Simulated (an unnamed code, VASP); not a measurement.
# BN in two plane-wave programs, part 2 of 2

Wanted: the spread between two codes on one cell, functional and k mesh. The cell is taken from a series of runs on this material, whose earlier steps may have relaxed, scaled, displaced or heated it; both programs get it as it stands.

VASP 6.6.1 and the unnamed code.

So far: The starting structure; VASP: dielectric response, PBEsol.

### Step 3. The unnamed code: dielectric response, PBEsol

Level of this step: the unnamed code beside VASP: Kohn-Sham DFT, plane waves, PBEsol (unnamed code).

The unnamed code runs on its PAW soft_1 files.

The same cell, functional and mesh now go to the unnamed code, which takes its cutoff from its data sets.

Contents of input.yaml:

```yaml
crystal:
  lattice:
    - [2.5037364146, 0.0, 0.0]
    - [-1.2518682073, 2.1682993394, 0.0]
    - [0.0, 0.0, 7.0104144239]
  atoms:
    - { symbol: "N", position: [0.6666666667, 0.3333333333, 0.25] }
    - { symbol: "N", position: [0.3333333333, 0.6666666667, 0.75] }
    - { symbol: B, position: [0.6666666667, 0.3333333333, 0.75] }
    - { symbol: B, position: [0.3333333333, 0.6666666667, 0.25] }
kpoints:
  mp_grid: { grid: [10, 10, 3] }
scf:
  occupations: { method: fixed }
hamiltonian:
  xc: pbesol
  pseudopotentials: { kind: paw, paw: { folder: soft_1 }, xc_functional: pbe }
dielectric: {}
```

Started as:

```console
dft run input.yaml --threads 4 --pin off --max-ram 8192MiB --backend cpu --events-out ev --progress --plain --runs-dir out
```

Numbers of over 12 decimals in the logs are rounded to 6 here.

Output:

```text
Engine: dft, x86_64-unknown-linux-gnu
Pseudopotentials: kind: paw
Pseudopotential: N, paw, valence charge 5, recommended cutoff 420 eV (normal), soft_1/N.paw
Pseudopotential: B, paw, valence charge 3, recommended cutoff 420 eV (normal), soft_1/B.paw
Functional definition: PBEsol
  exchange = pbesol_x
  correlation = pbesol_c
Crystal: 4 atoms, lattice volume = 38.058 Å³
Basis set: ecut = 420 eV, 761 PW (Γ), exchange–correlation on 36×36×96 points (8 copies of the dense FFT grid, shifted against one another)
Bands: 12, of which v1, the nominal top of the filled ones, is band 8 counted from 1 (7 counted from 0)
Symmetry: 24 space group operations
k-points: 86 of 300 (irreducible under 2 space group operations, time reversal used)
Non-local potential: N, projectors of the file, l = 0: 2, l = 1: 2, l = 2: 1
Non-local potential: B, projectors of the file, l = 0: 2, l = 1: 2, l = 2: 1
PAW form: soft (Blöchl's): semilocal exchange-correlation on the pseudo side does not see the compensation charge
PAW frozen core: N, regenerated for the run's functional, and the local potential with it (the file was generated under x = pbe(κ = 0.804, μ = 0.219515), c = pbe(β = 0.066725))
PAW frozen core: B, regenerated for the run's functional, and the local potential with it (the file was generated under x = pbe(κ = 0.804, μ = 0.219515), c = pbe(β = 0.066725))
PAW one-centre angular grid: N, 110 points (default); XC on 64 Gauss nodes
PAW one-centre angular grid: B, 110 points (default); XC on 64 Gauss nodes
Initial density: superposition of atomic densities (chi_scale 0.1, normalization cell, long waves kept (reshape's long-wave potential 0.01 eV rms))
Initial wavefunctions: pseudopotential atomic-orbital guess
Functional: x = pbesol(κ = 0.804, μ = 0.123457), c = pbesol(β = 0.046)
SCF iter   1: F=—  HF=-1070.156543 eV  |F-HF|=—  |Δ(HF+E_count)|=         —  Δρ=1.38e-1  dr2=7.19e0  ethr=3.10e-3  ⟨swp⟩=4.8  Hψ=5579  notcnv=0  defer=150
preconditioner: auto → none  [insulator: Δε(μ)=5.797 eV  Ē_g=16.915 eV  n_scr=4 (ndim 8)  ℏωp=24.1 eV  f_vac=0.000  ε∞_Penn≈3.0]
SCF iter   2: F=—  HF=-1067.833184 eV  |F-HF|=—  |Δ(HF+E_count)|=    2.32e0  Δρ=6.65e-2  dr2=9.01e-1  ethr=3.10e-3  ⟨swp⟩=3.2  Hψ=2966  notcnv=0  defer=167
SCF iter   3: F=—  HF=-1067.588994 eV  |F-HF|=—  |Δ(HF+E_count)|=   2.44e-1  Δρ=2.18e-2  dr2=1.01e-1  ethr=3.10e-3  ⟨swp⟩=2.4  Hψ=2201  notcnv=0  defer=165
SCF iter   4: F=—  HF=-1067.572432 eV  |F-HF|=—  |Δ(HF+E_count)|=   1.66e-2  Δρ=7.91e-3  dr2=1.32e-2  ethr=6.29e-4  ⟨swp⟩=1.9  Hψ=1477  notcnv=0  defer=172
SCF iter   5: F=—  HF=-1067.571035 eV  |F-HF|=—  |Δ(HF+E_count)|=   1.40e-3  Δρ=1.12e-3  dr2=2.36e-4  ethr=8.24e-5  ⟨swp⟩=2.9  Hψ=1901  notcnv=0  defer=172
SCF iter   6: F=—  HF=-1067.571068 eV  |F-HF|=—  |Δ(HF+E_count)|=   3.37e-5  Δρ=1.42e-4  dr2=4.74e-6  ethr=1.47e-6  ⟨swp⟩=2.1  Hψ=1641  notcnv=0  defer=168
SCF iter   7: F=—  HF=-1067.571067 eV  |F-HF|=—  |Δ(HF+E_count)|=   1.35e-6  Δρ=7.48e-6  dr2=1.36e-8  ethr=2.96e-8  ⟨swp⟩=2.4  Hψ=1716  notcnv=0  defer=16
SCF iter   8: F=—  HF=-1067.571067 eV  |F-HF|=—  |Δ(HF+E_count)|=   2.28e-8  Δρ=7.37e-7  dr2=1.50e-10  ethr=8.50e-11  ⟨swp⟩=2.1  Hψ=1593  notcnv=0  defer=3
SCF iter   9: F=-1067.571067 eV  HF=-1067.571067 eV  |F-HF|=2.27e-13  |Δ(HF+E_count)|=  1.98e-11  Δρ=5.64e-8  dr2=6.08e-13  ethr=1.00e-12  ⟨swp⟩=4.2  Hψ=4134  notcnv=0
SCF 1 converged in 9 iterations: F = -1067.571067 eV  dr2 = 6.08e-13
  greatest PAW one-centre occupation: 0.798 electrons in one spin orbital (limit 2), on the N atom at site 1 (counted from 0), in its partial waves of l = 0
NSCF: frozen V_eff on 5 k-points
DFPT response loops at Γ: preconditioner auto → Resta (q_TF=auto, 2.361 Å⁻¹)  ε∞=3.8 (no band partly filled); β = 1.00, the filter's whole step (`scf.mixing.beta` (0.50) is not read by the response loops at its default; to damp them type it under 1.00, their step now; it binds the ground state too); Broyden in place of MSR1
── the response to a field inside a basis, on 10×10×4 k-points: an SCF that follows is theirs, and a resumed run solves both again ──
Bands: 9, of which v1, the nominal top of the filled ones, is band 8 counted from 1 (7 counted from 0)
k-points: 60 of 400 (irreducible under 8 space group operations)
Initial density: handed on by an earlier stage of this run
Initial wavefunctions: pseudopotential atomic-orbital guess (no wavefunctions were taken with the density)
Eigensolver: Dense (60 Hₖ)
SCF iter   1: F=—  HF=-1067.571770 eV  |F-HF|=—  |Δ(HF+E_count)|=         —  Δρ=2.32e-4  dr2=2.64e-6  ethr=1.00e-1
preconditioner: auto → none  [insulator: Δε(μ)=4.356 eV  Ē_g=13.060 eV  n_scr=4 (ndim 8)  ℏωp=24.1 eV  f_vac=0.041  ε∞_Penn≈4.4]
SCF iter   2: F=—  HF=-1067.571772 eV  |F-HF|=—  |Δ(HF+E_count)|=   2.68e-6  Δρ=1.12e-4  dr2=6.83e-7  ethr=1.65e-8
SCF iter   3: F=—  HF=-1067.571774 eV  |F-HF|=—  |Δ(HF+E_count)|=   1.06e-6  Δρ=3.42e-5  dr2=2.45e-7  ethr=4.27e-9
SCF iter   4: F=-1067.571774 eV  HF=-1067.571774 eV  |F-HF|=7.94e-10  |Δ(HF+E_count)|=   3.95e-8  Δρ=3.21e-6  dr2=1.21e-9  ethr=1.53e-9
SCF 1 converged in 4 iterations: F = -1067.571774 eV  dr2 = 1.21e-9
  greatest PAW one-centre occupation: 0.797 electrons in one spin orbital (limit 2), on the N atom at site 1 (counted from 0), in its partial waves of l = 0
DFPT response loops at Γ: preconditioner auto → Resta (q_TF=auto, 2.361 Å⁻¹)  ε∞=3.7 (no band partly filled); β = 1.00, the filter's whole step (`scf.mixing.beta` (0.50) is not read by the response loops at its default; to damp them type it under 1.00, their step now; it binds the ground state too); Broyden in place of MSR1
SCF converged after 9 iterations
Free energy (F): -1067.571067 eV
Harris-Foulkes:  -1067.571067 eV  (|F-HF|=2.27e-13)
Internal energy: -1067.571067 eV  (E = F + TS)
E sigma→0 (E₀):  -1067.571067 eV
Fermi energy:    4.102994 eV
--- Per-component energies (eV) ---
  E_band       = -48.168679
  E_kinetic    = 361.535940
  E_local      = -714.367883  (includes V_loc(G=0)·N_el)
  E_nonlocal   = 86.637674
  E_hartree    = 245.609508
  E_xc         = -181.959253
  E_vxc        = -225.421574  (∫ρ·V_xc dr)
  E_paw        = -398.265215  (= ΣΔE_a)
  E_vpaw       = -47.773663  (= ΣTr[D̂ρ^β])
  E_aug_tail   = 0.001799  (compensation charges beyond the density's cutoff)
  E_ewald      = -466.849255
  E_core_change = 0.085619  (= ΣΔE_core)
  E_smearing   = -0.000000  (= −TS)
  E_closure    = -0.000000  (closes the sum)
  Σ components = -1067.571067   (vs F -1067.571067, Δ=0.00e0)
--- Band table (eV; the first three rows and the last of 86) ---
  k-point 0: bands = [... 4 lower, 2.7954, 2.7954, 2.8163, 2.8163, 8.8750, 13.6337, 15.6454, 15.6454]
  k-point 1: bands = [... 4 lower, 2.8008, 2.8008, 2.8115, 2.8115, 9.9084, 12.1509, 15.6652, 15.6652]
  k-point 2: bands = [... 4 lower, 2.0065, 2.0209, 2.4271, 2.4519, 9.2229, 13.5927, 15.3617, 15.5974]
  k-point 85: bands = [... 4 lower, -1.5247, -1.5041, 2.7327, 3.2236, 9.5550, 9.8049, 15.0499, 16.2136]
--- Dielectric response (ions clamped): 3 representative field directions + reference, inside a basis on a mesh of 400 k-points (Σ response iterations 12) ---
  ε∞ (high-frequency dielectric tensor):
        4.623977     0.000000     0.000000
        0.000000     4.623977    -0.000000
        0.000000    -0.000000     2.508514
  Born effective charges Z* (e; rows j = field, columns β = displacement):
    site 0:
        -2.71009    0.00000   -0.00000
         0.00000   -2.71009    0.00000
        -0.00000    0.00000   -0.64981
    site 1:
        -2.71009   -0.00000   -0.00000
         0.00000   -2.71009    0.00000
        -0.00000    0.00000   -0.64981
    site 2:
         2.71009    0.00000    0.00000
        -0.00000    2.71009   -0.00000
         0.00000   -0.00000    0.64981
    site 3:
         2.71009   -0.00000    0.00000
         0.00000    2.71009   -0.00000
         0.00000   -0.00000    0.64981
  Z* charge neutrality: 9.934e-4 e pre-enforcement
  solved inside a basis spanned on kpoints, on 10×10×4 k-points, its susceptibility summed on 14×14×4: ε∞ is read to err by 1.5e-2, Z* by 1.2e-2 e (field_mesh: kpoints solves on kpoints); Z* is corrected for what the basis lacks
```

Run time: 27 s. Hardware: 4 threads of Intel Xeon at 2.50GHz (Skylake/Cascade Lake), shared host; peak memory 0.46 GiB.

The column dr2 measures how far the density is from self-consistency, as an energy; F and HF (Harris–Foulkes) agree once it is small.

### Step 4. Comparison

Known differences besides the potentials themselves: fixed occupations in the unnamed code, narrow Gaussian smearing in VASP; VASP's response is taken on the typed mesh, the unnamed code refines its own for the field response alone; the cutoff is 420 eV in the unnamed code and 520 eV in VASP; the unnamed code makes its cores anew for this functional, VASP keeps those of its PBE data sets. Total energies have different zeros and are not compared.

The two programs side by side:

| quantity | unnamed code | VASP | difference |
| --- | --- | --- | --- |
| ε∞ xx | 4.62 | 4.63 | -0.12 % |
| ε∞ yy | 4.62 | 4.63 | -0.12 % |
| ε∞ zz | 2.51 | 2.51 | -0.06 % |

### Step 5. Outcome

```json
{
 "difference in ε∞ xx (dielectric response, PBEsol)": "-0.12 %"
}
```

**Reading.** The difference in ε∞ xx is -0.12 % (dielectric response, PBEsol), within the 5 % picked in this series as the mark of a large difference. Such differences can come from data sets, numerical settings and the points named under the comparisons, not from the functional's error against experiment.

[Lines on the potential files, build, host, timing and source positions are cut from VASP's logs without a mark.]

[Logs are printed without paths, hosts, clocks, repeated set-up lines and the standing remarks that a program may print on its own settings, such as how far it seeks lower states.]

[Hosts, paths, dates, database ids (printed as entryN), source tags and the programs' standing remarks are cut or masked in the printed files.]

[VASP runs that did not converge can be left out without a line of their own.]
